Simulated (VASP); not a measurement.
# V2Ga5 (P4/mbm) in VASP: single point with PBEsol

Aim: the single point of V2Ga5 with PBEsol.

Everything below comes from runs of VASP 6.6.1. Logs are shortened: lines on timing, memory, paths and dates and some standing lists are left out, and cuts for length are marked.

## Step 1: The cell of the first run

Symmetry: P4/mbm, No. 127, tetragonal system. The conventional cell has a = 8.968 Å, b = 8.968 Å, c = 2.693 Å, α = 90.00°, β = 90.00°, γ = 90.00°. Within 3.5 Å of V (site symmetry m2m) lie 10 Ga at 2.65 to 2.74 Å and 2 V at 2.69 Å. Within 3.5 Å of Ga (site symmetry m) lie 6 Ga at 2.69 to 2.96 Å and 4 V at 2.70 to 2.74 Å. Within 3.5 Å of Ga (site symmetry mmm) lie 4 V at 2.65 Å and 6 Ga at 2.69 Å.

## Step 2: Single point, PBEsol

File INCAR:

```
SYSTEM = V2Ga5
PREC = Accurate
ENCUT = 520
EDIFF = 1E-6
ISMEAR = 0
SIGMA = 0.1
LREAL = .FALSE.
LASPH = .TRUE.
NELM = 60
ALGO = Fast
ISIF = 2
LWAVE = .FALSE.
LCHARG = .TRUE.
GGA = PS
LELF = .TRUE.
LVHAR = .TRUE.
NBANDS = 104
```

File KPOINTS:

```
regular mesh
0
G
  2 2 6
  0 0 0
```

File POSCAR:

```
V2Ga5
1.0
    8.9680000000      0.0000000000      0.0000000000
    0.0000000000      8.9680000000      0.0000000000
    0.0000000000      0.0000000000      2.6930000000
V Ga
4 10
Direct
    0.3197000000      0.8197000000      0.5000000000
    0.1803000000      0.3197000000      0.5000000000
    0.6803000000      0.1803000000      0.5000000000
    0.8197000000      0.6803000000      0.5000000000
    0.2936800000      0.5603000000      0.0000000000
    0.4397000000      0.2936800000      0.0000000000
    0.7063200000      0.4397000000      0.0000000000
    0.5603000000      0.7063200000      0.0000000000
    0.7936800000      0.9397000000      0.0000000000
    0.9397000000      0.2063200000      0.0000000000
    0.2063200000      0.0603000000      0.0000000000
    0.0603000000      0.7936800000      0.0000000000
    0.5000000000      0.0000000000      0.0000000000
    0.0000000000      0.5000000000      0.0000000000
```

Potentials or basis: VASP PAW PBE potentials, release 64 (V_sv, Ga_d).

Started as:

```sh
$ cat potpaw_PBE.64/V_sv/POTCAR potpaw_PBE.64/Ga_d/POTCAR > POTCAR
$ mpirun -np 1 vasp_std > vasp.out
```

OUTCAR:

```text
SYSTEM = V2Ga5
   PREC = Accurate
   ENCUT = 520
   EDIFF = 1E-6
   ISMEAR = 0
   LREAL = .FALSE.
   LASPH = .TRUE.
   NELM = 60
   ISIF = 2
   GGA = PS

 ion  position               nearest neighbor table
   1  0.320  0.820  0.500-  13 2.65  13 2.65   5 2.70   5 2.70  12 2.70  12 2.70   8 2.74  11 2.74
                            11 2.74   8 2.74
   2  0.180  0.320  0.500-  14 2.65  14 2.65   6 2.70   6 2.70  11 2.70  11 2.70   5 2.74  10 2.74
                            10 2.74   5 2.74
   3  0.680  0.180  0.500-  13 2.65  13 2.65   7 2.70   7 2.70  10 2.70  10 2.70   6 2.74   9 2.74
                             9 2.74   6 2.74
   4  0.820  0.680  0.500-  14 2.65  14 2.65   8 2.70   8 2.70   9 2.70   9 2.70  12 2.74   7 2.74
                            12 2.74   7 2.74
   5  0.294  0.560  0.000-  14 2.69   1 2.70   1 2.70   6 2.73   8 2.73   2 2.74   2 2.74
   6  0.440  0.294  0.000-  13 2.69   2 2.70   2 2.70   5 2.73   7 2.73   3 2.74   3 2.74
   7  0.706  0.440  0.000-  14 2.69   3 2.70   3 2.70   6 2.73   8 2.73   4 2.74   4 2.74
   8  0.560  0.706  0.000-  13 2.69   4 2.70   4 2.70   5 2.73   7 2.73   1 2.74   1 2.74
   9  0.794  0.940  0.000-  13 2.69   4 2.70   4 2.70  10 2.73  12 2.73   3 2.74   3 2.74
  10  0.940  0.206  0.000-  14 2.69   3 2.70   3 2.70   9 2.73  11 2.73   2 2.74   2 2.74
  11  0.206  0.060  0.000-  13 2.69   2 2.70   2 2.70  10 2.73  12 2.73   1 2.74   1 2.74
  12  0.060  0.794  0.000-  14 2.69   1 2.70   1 2.70   9 2.73  11 2.73   4 2.74   4 2.74
  13  0.500  0.000  0.000-   1 2.65   3 2.65   1 2.65   3 2.65   9 2.69  11 2.69   6 2.69   8 2.69

  14  0.000  0.500  0.000-   2 2.65   4 2.65   2 2.65   4 2.65  10 2.69  12 2.69   5 2.69   7 2.69

  LATTYP: Found a simple tetragonal cell.
 ALAT       =     8.9680000000
 C/A-ratio  =     0.3002899197

  Lattice vectors:

 A1 = (   8.9680000000,   0.0000000000,   0.0000000000)
 A2 = (   0.0000000000,   8.9680000000,   0.0000000000)
 A3 = (   0.0000000000,   0.0000000000,   2.6930000000)

Analysis of symmetry for initial positions (statically):
=====================================================================
 Subroutine PRICEL returns:
 Original cell was already a primitive cell.

 Routine SETGRP: Setting up the symmetry group for a
 simple tetragonal supercell.

 Subroutine GETGRP returns: Found 16 space group operations
 (whereof  8 operations were pure point group operations)
 out of a pool of 16 trial point group operations.

The static configuration has the point symmetry C_4h.
 The point group associated with its full space group is D_4h.

Analysis of symmetry for dynamics (positions and initial velocities):
=====================================================================
 Subroutine PRICEL returns:
 Original cell was already a primitive cell.

 Routine SETGRP: Setting up the symmetry group for a
 simple tetragonal supercell.

 Subroutine GETGRP returns: Found 16 space group operations
 (whereof  8 operations were pure point group operations)
 out of a pool of 16 trial point group operations.

The dynamic configuration has the point symmetry C_4h.
 The point group associated with its full space group is D_4h.

 Subroutine INISYM returns: Found 16 space group operations
 (whereof  8 operations are pure point group operations),
 and found     1 'primitive' translations

----------------------------------------------------------------------------------------

                                     Primitive cell

  volume of cell :     216.5846

  direct lattice vectors                    reciprocal lattice vectors
     8.968000000  0.000000000  0.000000000     0.111507583  0.000000000  0.000000000
     0.000000000  8.968000000  0.000000000     0.000000000  0.111507583  0.000000000
     0.000000000  0.000000000  2.693000000     0.000000000  0.000000000  0.371333086

  length of vectors
     8.968000000  8.968000000  2.693000000     0.111507583  0.111507583  0.371333086

  position of ions in fractional coordinates (direct lattice)
     0.319700000  0.819700000  0.500000000
     0.180300000  0.319700000  0.500000000
     0.680300000  0.180300000  0.500000000
     0.819700000  0.680300000  0.500000000
     0.293680000  0.560300000  0.000000000
     0.439700000  0.293680000  0.000000000
     0.706320000  0.439700000  0.000000000
     0.560300000  0.706320000  0.000000000
[... 43 lines left out ...]
     0.000000000  0.000000000  0.000000000

 Subroutine IBZKPT returns following result:
 ===========================================

 Found     12 irreducible k-points:

 Following reciprocal coordinates:
            Coordinates               Weight
  0.000000  0.000000  0.000000      1.000000
  0.500000  0.000000  0.000000      2.000000
  0.500000  0.500000  0.000000      1.000000
  0.000000  0.000000  0.166667      2.000000
  0.500000  0.000000  0.166667      4.000000
  0.500000  0.500000  0.166667      2.000000
  0.000000  0.000000  0.333333      2.000000
  0.500000  0.000000  0.333333      4.000000
  0.500000  0.500000  0.333333      2.000000
  0.000000  0.000000  0.500000      1.000000
  0.500000  0.000000  0.500000      2.000000
  0.500000  0.500000  0.500000      1.000000
   k-points           NKPTS =     12   k-points in BZ     NKDIM =     12   number of bands    NBANDS=    104
   number of dos      NEDOS =    301   number of ions     NIONS =     14
   total plane-waves  NPLWV =  98000
   dimension x,y,z NGX =    70 NGY =   70 NGZ =   20
   dimension x,y,z NGXF=   140 NGYF=  140 NGZF=   40
   ions per type =               4  10
   NGX,Y,Z   is equivalent  to a cutoff of  12.98, 12.98, 12.35 a.u.
   NGXF,Y,Z  is equivalent  to a cutoff of  25.95, 25.95, 24.69 a.u.
 SYSTEM =  V2Ga5
   PREC   = accura    normal or accurate (medium, high low for compatibility)
   ISTART =      0    job   : 0-new  1-cont  2-samecut
   ICHARG =      2    charge: 1-file 2-atom 10-const
   ISPIN  =      1    spin polarized calculation?
   LNONCOLLINEAR =      F non collinear calculations
   LSORBIT =      F    spin-orbit coupling
   LASPH  =      T    aspherical Exc in radial PAW
   ENCUT  =  520.0 eV  38.22 Ry    6.18 a.u.  16.67 16.67  5.01*2*pi/ulx,y,z
   NELM   =     60;   NELMIN=  2; NELMDL= -5     # of ELM steps
   EDIFF  = 0.1E-05   stopping-criterion for ELM
   LREAL  =      F    real-space projection
   EDIFFG = 0.1E-04   stopping-criterion for IOM
   NSW    =      0    number of steps for IOM
   IBRION =     -1    ionic relax: 0-MD 1-quasi-New 2-CG
   NFREE  =      0    steps in history (QN), initial steepest desc. (CG)
   ISIF   =      2    stress and relaxation
   ISYM   =      2    0-nonsym 1-usesym 2-fastsym
   POTIM  = 0.5000    time-step for ionic-motion
   TEBEG  =    0.0;   TEEND  =   0.0 temperature during run
   PSTRESS=    0.0 pullay stress
   NELECT =     182.0000    total number of electrons
   NUPDOWN=      -1.0000    fix difference up-down
   EMIN   =  10.00;   EMAX   =-10.00  energy-range for DOS
   EFERMI =   0.00;   METHOD = LEGACY
   ISMEAR =     0;   SIGMA  =   0.10  broadening in eV -4-tet -1-fermi 0-gaus
   EFERMI_NEDOS =   21; number of points for ismear=-14 and -15
   IALGO  =     68    algorithm
   IMIX   =      4    mixing-type and parameters
     AMIX     =   0.40;   BMIX     =  1.00
     AMIX_MAG =   1.60;   BMIX_MAG =  1.00
  volume/ion in A,a.u.               =      15.47       104.40
  Fermi-wavevector in a.u.,A,eV,Ry     =   1.544861  2.919364 32.471608  2.386596
  Thomas-Fermi vector in A             =   2.650322
   LORBIT       =      0    0 simple, 1 ext, 2 COOP (PROOUT), +10 PAW based schemes
   GGA     = PS    functional components
   LHFCALC =     F    Hartree Fock is set to
   AEXX    =    0.0000 exact exchange contribution
   IVDW    =     0    specifies the selected vdW correction
   LEPSILON=     F    determine dielectric tensor
   LRPA    =     F    only Hartree local field effects (RPA)
 non-spin polarized calculation
 RMM-DIIS sequential band-by-band and
 Gauss-broadening in eV      SIGMA  =   0.10
  energy-cutoff  :      520.00
  volume of cell :      216.58
 maximum number of plane-waves:      5882
 NGX is ok and might be reduce to    70
   NGX = 33   NGY = 33   NGZ = 11

 number of electron     182.0000070 magnetization

 Free energy of the ion-electron system (eV)
  ---------------------------------------------------
  ext. energy  EPLUGINS =         0.00000000
  ---------------------------------------------------
  free energy    TOTEN  =       -75.88148689 eV

  energy without entropy =      -75.84723033  energy(sigma->0) =      -75.86435861

 E-fermi :   7.5732     XC(G=0): -12.1594

 val. band max:        7.5600196923   @ k =   0.5000   0.5000   0.3333
 cond. band min:       7.6082423624   @ k =   0.0000   0.0000   0.5000
 fundamental gap:      0.0482226701
 Fermi energy:         7.5732237392

 k-point     1 :       0.0000    0.0000    0.0000
  band No.  band energies     occupation
      1     -56.5164      2.00000
      2     -56.5164      2.00000
      3     -56.5164      2.00000
      4     -56.5164      2.00000
      5     -30.5376      2.00000
      6     -30.5364      2.00000
[... 1261 lines left out ...]
    102       8.8701      0.00000
    103       8.8822      0.00000
 [bands above 103 left out]

------------------------ aborting loop because EDIFF is reached ----------------------------------------

  FORCE on cell =-STRESS in cart. coord.  units (eV):
  Direction    XX          YY          ZZ          XY          YZ          ZX
  --------------------------------------------------------------------------------------
  -------------------------------------------------------------------------------------
  Total       -6.1784046     -6.1784046     -8.7699166      0.0000000     -0.0000000     -0.0000000
  in kB      -45.7045438    -45.7045438    -64.8751674      0.0000000     -0.0000000     -0.0000000
  external PRESSURE =     -52.0947517 kB  Pullay stress =       0.0000000 kB

 VOLUME and BASIS-vectors are now :
 -----------------------------------------------------------------------------
  energy-cutoff  :      520.00
  volume of cell :      216.58
      direct lattice vectors                 reciprocal lattice vectors
     8.968000000  0.000000000  0.000000000     0.111507583  0.000000000  0.000000000
     0.000000000  8.968000000  0.000000000     0.000000000  0.111507583  0.000000000
     0.000000000  0.000000000  2.693000000     0.000000000  0.000000000  0.371333086

 POSITION                                       TOTAL-FORCE (eV/Angst)
 -----------------------------------------------------------------------------------
      2.86707      7.35107      1.34650         0.030069      0.030069      0.000000
      1.61693      2.86707      1.34650        -0.030069      0.030069      0.000000
      6.10093      1.61693      1.34650        -0.030069     -0.030069      0.000000
      7.35107      6.10093      1.34650         0.030069     -0.030069      0.000000
      2.63372      5.02477      0.00000        -0.045772      0.046079      0.000000
      3.94323      2.63372      0.00000        -0.046079     -0.045772     -0.000000
      6.33428      3.94323      0.00000         0.045772     -0.046079     -0.000000
      5.02477      6.33428      0.00000         0.046079      0.045772     -0.000000
      7.11772      8.42723      0.00000        -0.045772     -0.046079     -0.000000
      8.42723      1.85028      0.00000        -0.046079      0.045772      0.000000
      1.85028      0.54077      0.00000         0.045772      0.046079      0.000000
      0.54077      7.11772      0.00000         0.046079     -0.045772     -0.000000
      4.48400      0.00000      0.00000         0.000000     -0.000000      0.000000
      0.00000      4.48400      0.00000         0.000000     -0.000000      0.000000
 -----------------------------------------------------------------------------------
    total drift:                               -0.000000     -0.000000      0.000000

  FREE ENERGIE OF THE ION-ELECTRON SYSTEM (eV)
  ---------------------------------------------------
  free  energy   TOTEN  =       -75.8814868941 eV

  energy  without entropy=      -75.8472303326  energy(sigma->0) =      -75.86435861
```

Run time: 7.9 min. Hardware: 1 thread of AMD EPYC 7R13 (Zen 3), shared host; peak memory 0.39 GiB.

What came out:

```
Free energy            : -75.8815 eV
Pressure               : -5.2 GPa
Largest force          : 0.065 eV/Å
Band gap on the k mesh : zero (bands 91 and 92 overlap by 0.63 eV)
```

Forces in eV/Å, atoms in the order of the input:
```
V    0.030  0.030  0.000
V   -0.030  0.030  0.000
V   -0.030 -0.030  0.000
V    0.030 -0.030  0.000
Ga  -0.046  0.046  0.000
Ga  -0.046 -0.046  0.000
Ga   0.046 -0.046  0.000
Ga   0.046  0.046  0.000
Ga  -0.046 -0.046  0.000
Ga  -0.046  0.046  0.000
Ga   0.046  0.046  0.000
Ga   0.046 -0.046  0.000
Ga   0.000  0.000  0.000
Ga   0.000  0.000  0.000
```

Levels at points of the mesh, in eV from the Fermi level:
| k point | band 89 | band 90 | band 91 | band 92 | band 93 | band 94 |
| --- | --- | --- | --- | --- | --- | --- |
| (0.00, 0.00, 0.00) | -1.03 | -1.03 | 0.09 | 0.38 | 0.65 | 0.65 |
| (0.50, 0.00, 0.00) | -1.02 | -1.02 | -0.10 | -0.10 | 1.10 | 1.10 |
| (0.50, 0.50, 0.00) | -1.00 | -1.00 | -0.37 | -0.37 | 1.15 | 1.15 |
| (0.00, 0.00, 0.50) | -1.05 | 0.03 | 0.13 | 0.13 | 0.30 | 0.43 |
| (0.50, 0.00, 0.50) | -0.97 | -0.97 | 0.19 | 0.19 | 0.28 | 0.28 |
| (0.50, 0.50, 0.50) | -1.29 | -1.29 | 0.26 | 0.26 | 0.90 | 0.91 |

Caveat: the k points lie up to 0.39 Å⁻¹ apart, too coarse for converged energies and pressures of a metal; the PAW data sets were made with another functional, which shifts forces and pressure a little.
